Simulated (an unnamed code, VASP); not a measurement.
# Sn8P16O55 (V_O1) in two plane-wave programs, part 2 of 2

Wanted: the spread between two codes on one cell, functional and k mesh. The cell is taken from a series of runs on this material, whose earlier steps may have relaxed, scaled, displaced or heated it; both programs get it as it stands.

VASP 6.6.1 and the unnamed code.

So far. Step 2 (VASP: single point, PBEsol, pair 1): The run ends at a pressure of -1.08 GPa, with forces up to 2.1 eV/Å.

## (5) VASP: single point, PBEsol, pair 2

Level of this step: PBEsol; plane waves and PAW (Sn_d, P, O) (VASP).

With cell and atoms fixed, the geometry can't cause a difference; cores, projectors, grids and the points listed under the comparison can.

INCAR

```
SYSTEM = Sn8P16O55
PREC = Accurate
ENCUT = 520
EDIFF = 1E-06
NELM = 120
ISMEAR = -1
SIGMA = 0.01
LREAL = Auto
ALGO = Normal
GGA = PS
NBANDS = 320
LORBIT = 11
LWAVE = .FALSE.
LCHARG = .FALSE.
ISIF = 2
ISYM = 0
LASPH = .TRUE.
GGA_COMPAT = .FALSE.
EFERMI = MIDGAP
KPAR = 4
```

POSCAR

```
Sn8P16O55
1.0
   -4.7940559592      9.9047918260      7.9743432417
    5.1340544012     -3.7416265943      7.8233299189
    5.0685115527      3.7041807868     -7.8651871090
Sn P O
8 16 55
Direct
    0.4846128989      0.5048465081      0.2608168459
    0.4727711562      0.9929489932      0.7327000261
    0.9746123638      0.4856494384      0.7262576662
    0.9730049728      0.9839191858      0.2199823910
    0.0240119195      0.0080897502      0.7648106233
    0.0285024776      0.5111129323      0.2698947588
    0.5271254672      0.0123436530      0.2747098672
    0.5247116912      0.5111208336      0.7720971392
    0.1376823290      0.2024477746      0.1742618168
    0.1390044538      0.7048579074      0.6801925383
    0.6389543140      0.2071053390      0.6859115777
    0.6410505567      0.7093778573      0.1841978040
    0.3807397943      0.2912275154      0.3628505138
    0.3818617439      0.7979670680      0.8637116908
    0.8825459840      0.2941215733      0.8597741087
    0.8838788585      0.7938510559      0.3566174233
    0.1202230708      0.2056565044      0.6379841359
    0.1192328297      0.7043839044      0.1364680340
    0.6200159893      0.2094419071      0.1478561899
    0.6067708671      0.6932202557      0.6101525813
    0.3650613558      0.3026630156      0.8361946851
    0.3612267848      0.7982189331      0.3226191354
    0.8628763278      0.2910304621      0.3148568188
    0.8548230131      0.7852025270      0.8030318369
    0.3908366664      0.3276665568      0.2372343446
    0.3831717626      0.8290016147      0.7300915946
    0.8840720726      0.3230936131      0.7250439339
    0.8850899937      0.8213582638      0.2206824222
    0.3769949468      0.4218325168      0.0118549178
    0.3670729648      0.9226971515      0.4937815307
    0.8681758544      0.4110171422      0.4866875889
    0.8609311626      0.9062757613      0.9759071723
    0.4379579689      0.1639425318      0.3724971629
    0.4412169209      0.6716364190      0.8713781830
    0.9375217419      0.1637136370      0.8652453081
    0.9407419727      0.6662603345      0.3659658519
    0.2569631996      0.2229420339      0.3029010960
    0.2589281189      0.7305943185      0.8111081940
    0.7597676177      0.2346061216      0.8145896490
    0.7616158015      0.7309413778      0.3094810949
    0.0649769908      0.1472638640      0.2286534070
    0.0682679584      0.6512232332      0.7384678917
    0.5712541526      0.1564487488      0.7502259792
    0.5734841023      0.6572207571      0.2474888477
    0.1243054116      0.3607701145      0.1936857921
    0.1220314041      0.8599505652      0.6929265084
    0.6208007123      0.3612231945      0.6965731985
    0.6250207422      0.8661168227      0.2004032328
    0.0866387825      0.0614150823      0.4630332249
    0.0830406781      0.5555270418      0.9648319708
    0.5747326716      0.0627660080      0.9741055881
    0.4142005169      0.4387573895      0.5346986044
    0.4184233776      0.9448531229      0.0371466150
    0.9228851894      0.4434247236      0.0318916930
    0.9221097513      0.9446434622      0.5268287255
    0.3791131847      0.1432505531      0.8141666702
    0.3754471255      0.6427688639      0.3109391077
    0.8800984336      0.1348911696      0.2998079230
    0.8761702371      0.6326588758      0.7947799162
    0.4336917686      0.3549226095      0.7735742547
    0.4329661391      0.8479240303      0.2628821931
    0.9313985651      0.3477727224      0.2558878439
    0.9242180195      0.8433380927      0.7453858124
    0.2446016079      0.2798293106      0.7065766045
    0.2420363039      0.7731250363      0.1902219019
    0.7423827547      0.2617460055      0.1850677697
    0.7342777582      0.7456187212      0.6608938241
    0.0620118217      0.3327912011      0.6284956925
    0.0603391082      0.8300114692      0.1246065580
    0.5715826259      0.3487479817      0.1570264764
    0.5624548418      0.8403441631      0.6348580046
    0.1319816308      0.0819764984      0.0023342207
    0.1338592800      0.5828987273      0.5085713317
    0.6317467267      0.0833565859      0.5139736501
    0.6338079936      0.5899855410      0.0105295027
    0.1132126439      0.1712975095      0.7666269495
    0.1172515212      0.6752622954      0.2709608170
    0.6192428619      0.1775012874      0.2814647295
    0.6080317559      0.6532967832      0.7402758705
```

KPOINTS

```
Points of the shifted mesh
8
Reciprocal
 0.2500000000  0.2500000000  0.2500000000 1
 0.2500000000  0.2500000000  0.7500000000 1
 0.2500000000  0.7500000000  0.2500000000 1
 0.2500000000  0.7500000000  0.7500000000 1
 0.7500000000  0.2500000000  0.2500000000 1
 0.7500000000  0.2500000000  0.7500000000 1
 0.7500000000  0.7500000000  0.2500000000 1
 0.7500000000  0.7500000000  0.7500000000 1
```

The projector-augmented-wave data sets are Sn_d, P and O (PBE family, release 64).

The run is started by

```
mpirun -np 8 vasp_std
```

Numbers of over 12 decimals in the logs are rounded to 6 here.

What it wrote:

```text
[banner, memory and clock lines left out]
running    8 mpi-ranks, on    1 nodes
[...]
[... a notice as in an earlier step ...]

 [... a notice as in an earlier step ...]

 LDA part: xc-table for (Slater+PW92), standard interpolation
 POSCAR, INCAR and KPOINTS ok, starting setup
[...]
entering main loop
       N       E                     dE             d eps       ncg     rms          rms(c)
DAV:   1     0.786829440917E+04    0.78683E+04   -0.22529E+05  5120   0.188E+03
DAV:   2     0.699775283737E+03   -0.71685E+04   -0.68216E+04  5712   0.520E+02
DAV:   3    -0.553508970760E+03   -0.12533E+04   -0.12217E+04  5656   0.237E+02
DAV:   4    -0.645461219730E+03   -0.91952E+02   -0.90674E+02  6416   0.688E+01
[...]
DAV:  16    -0.576791940036E+03   -0.98056E-05   -0.10750E-05  6192   0.118E-02    0.550E-03
DAV:  17    -0.576791943047E+03   -0.30107E-05   -0.40941E-06  4768   0.933E-03    0.340E-03
DAV:  18    -0.576791943274E+03   -0.22787E-06   -0.16977E-06  4120   0.625E-03
   1 F= -.57679194E+03 E0= -.57679194E+03  d E =0.000000E+00
```

From OUTCAR (step 5):

```text
  FREE ENERGIE OF THE ION-ELECTRON SYSTEM (eV)
  ---------------------------------------------------
  free  energy   TOTEN  =      -576.7919432745 eV

  energy  without entropy=     -576.7919432745  energy(sigma->0) =     -576.79194327

[... 1 part as in an earlier step ...]

[... 1 further part left out ...]
[key lines of the parts left out:]
E-fermi :   3.1159
```

The run ends at a pressure of -0.47 GPa, with forces up to 0.083 eV/Å.

## (6) the unnamed code: single point, PBEsol, pair 2

The same cell, functional, mesh and smearing now go to the unnamed code.

The cell is taken from a series of runs on this material, whose earlier steps may have relaxed, scaled, displaced or heated it; both programs get it as it stands.

input.yaml

```yaml
crystal:
  checkpoint: "../q0.relax.run"
  host: checkpoint
basis:
  ecutwfc: 420
  xc_grid: 2
hamiltonian:
  xc: pbesol
kpoints:
  mp_grid: { grid: [2, 2, 2], shift: [0.5, 0.5, 0.5] }
scf:
  occupations: { method: fermi_dirac, width: 0.01 }
  max_iter: 60
output:
  forces: true
  eigenvalues: true
  charged_corrections:
    epsilon: [2.8, 2.77, 2.75]
    static_epsilon: [[6.3, 0.2, -0.02], [0.2, 6.28, -0.03], [-0.02, -0.03, 6.1]]
    defect_position: [0.580037, 0.555857, 0.466618]
  eigenstates: { localisation: true }
  populations: true
  band_densities: [{ bands: [v1, v1] }, { bands: [c1, c1] }]
  write_density: true
  write_potential: true
  volumetric_format: npy
checkpoint:
  read: "../q0.relax.run"
  write: "../q0.point.run"
  compress: false
  write_wavefunctions: false
  write_every: 100000
```

The run is started by

```
dft run input.yaml --threads 4 --pin off --max-ram 15073MiB --backend cpu --events-out ev --progress --plain --runs-dir out
```

What it wrote:

```text
[...]
Crystal: 79 atoms, lattice volume = 1093.435 Å³
Basis set: ecut = 420 eV, 21345 PW (Γ), exchange–correlation on 192×144×144 points (8 copies of the dense FFT grid, shifted against one another)
Bands: 340, of which v1, the nominal top of the filled ones, is band 261 counted from 1 (260 counted from 0)
Symmetry: 1 space group operations
[...]
k-points: 4 of 8 (time reversal used)
[...]
6     Sn     12.1685
     7     Sn     12.1659
[...]
75      O      6.7695
    76      O      6.7645
    77      O      6.7681
    78      O      6.7466
  spilling = 0.013714 (of n_electrons = 522.000000)
--- Band densities, each state counted as filled ---
  window                                       electrons  max residual (eV)  cut levels
  bands: [v1, v1]                               2.000000             3.5e-9           0
  bands: [c1, c1]                               2.000000             4.5e-4           0
[key lines of the parts left out:]
SCF converged after 6 iterations
Free energy (F): -90309.595185 eV
Fermi energy:    5.140371 eV
```

The job ended after 2.3 min (4 threads of Arm Neoverse V2, shared host; peak memory 6.3 GiB).

## (7) Comparison

Both answers:

| quantity | unnamed code | VASP | difference |
| --- | --- | --- | --- |
| gap on the k mesh (eV) | 3.563 | 3.554 | +0.009 |

Forces on 8 of the 79 atoms, those with the largest forces and the largest differences (eV/Å; atoms numbered as in POSCAR):

| atom | unnamed code x, y, z | VASP x, y, z |
| --- | --- | --- |
| P13 | 0.001, -0.001, 0.010 | 0.005, -0.025, -0.065 |
| P19 | 0.027, 0.027, 0.005 | -0.002, 0.058, 0.059 |
| P24 | 0.010, 0.012, -0.001 | -0.024, -0.050, 0.016 |
| O39 | -0.002, -0.003, -0.004 | -0.017, -0.030, 0.056 |
| O40 | -0.002, 0.000, 0.000 | -0.015, -0.031, 0.063 |
| O51 | -0.041, -0.039, 0.039 | -0.016, -0.032, 0.040 |
| O65 | 0.002, -0.009, -0.012 | 0.013, 0.017, -0.068 |
| O66 | 0.001, -0.004, -0.002 | 0.022, 0.015, -0.064 |

The forces differ by 24 meV/Å r.m.s., which is 97.9 % of the r.m.s. force of 0.024 eV/Å (both taken over all components). A gap on the mesh is an upper bound, since the band edges may lie between its points.

## (8) Summary of results

| Item | Value |
| --- | --- |
| r.m.s. force difference (single point, PBEsol, pair 1) | 5.1 % of the r.m.s. force |
| r.m.s. force difference (single point, PBEsol, pair 2) | 24 meV/Å |

**Reading.** The r.m.s. force difference is 24 meV/Å (single point, PBEsol, pair 2), beyond the 12 meV/Å picked in this series as the mark of a large difference. What causes the difference of the single point, PBEsol, pair 1 pair stays open here. What causes the difference of the single point, PBEsol, pair 2 pair stays open here. Such differences can come from data sets, numerical settings and the points named under the comparisons, not from the functional's error against experiment.

[Lines on the potential files, build, host, timing and source positions are cut from VASP's logs without a mark.]

[Logs are printed without paths, hosts, clocks, repeated set-up lines and the standing remarks that a program may print on its own settings, such as how far it seeks lower states.]

[Hosts, paths, dates, database ids (printed as entryN), source tags and the programs' standing remarks are cut or masked in the printed files.]

[VASP runs that did not converge can be left out without a line of their own.]
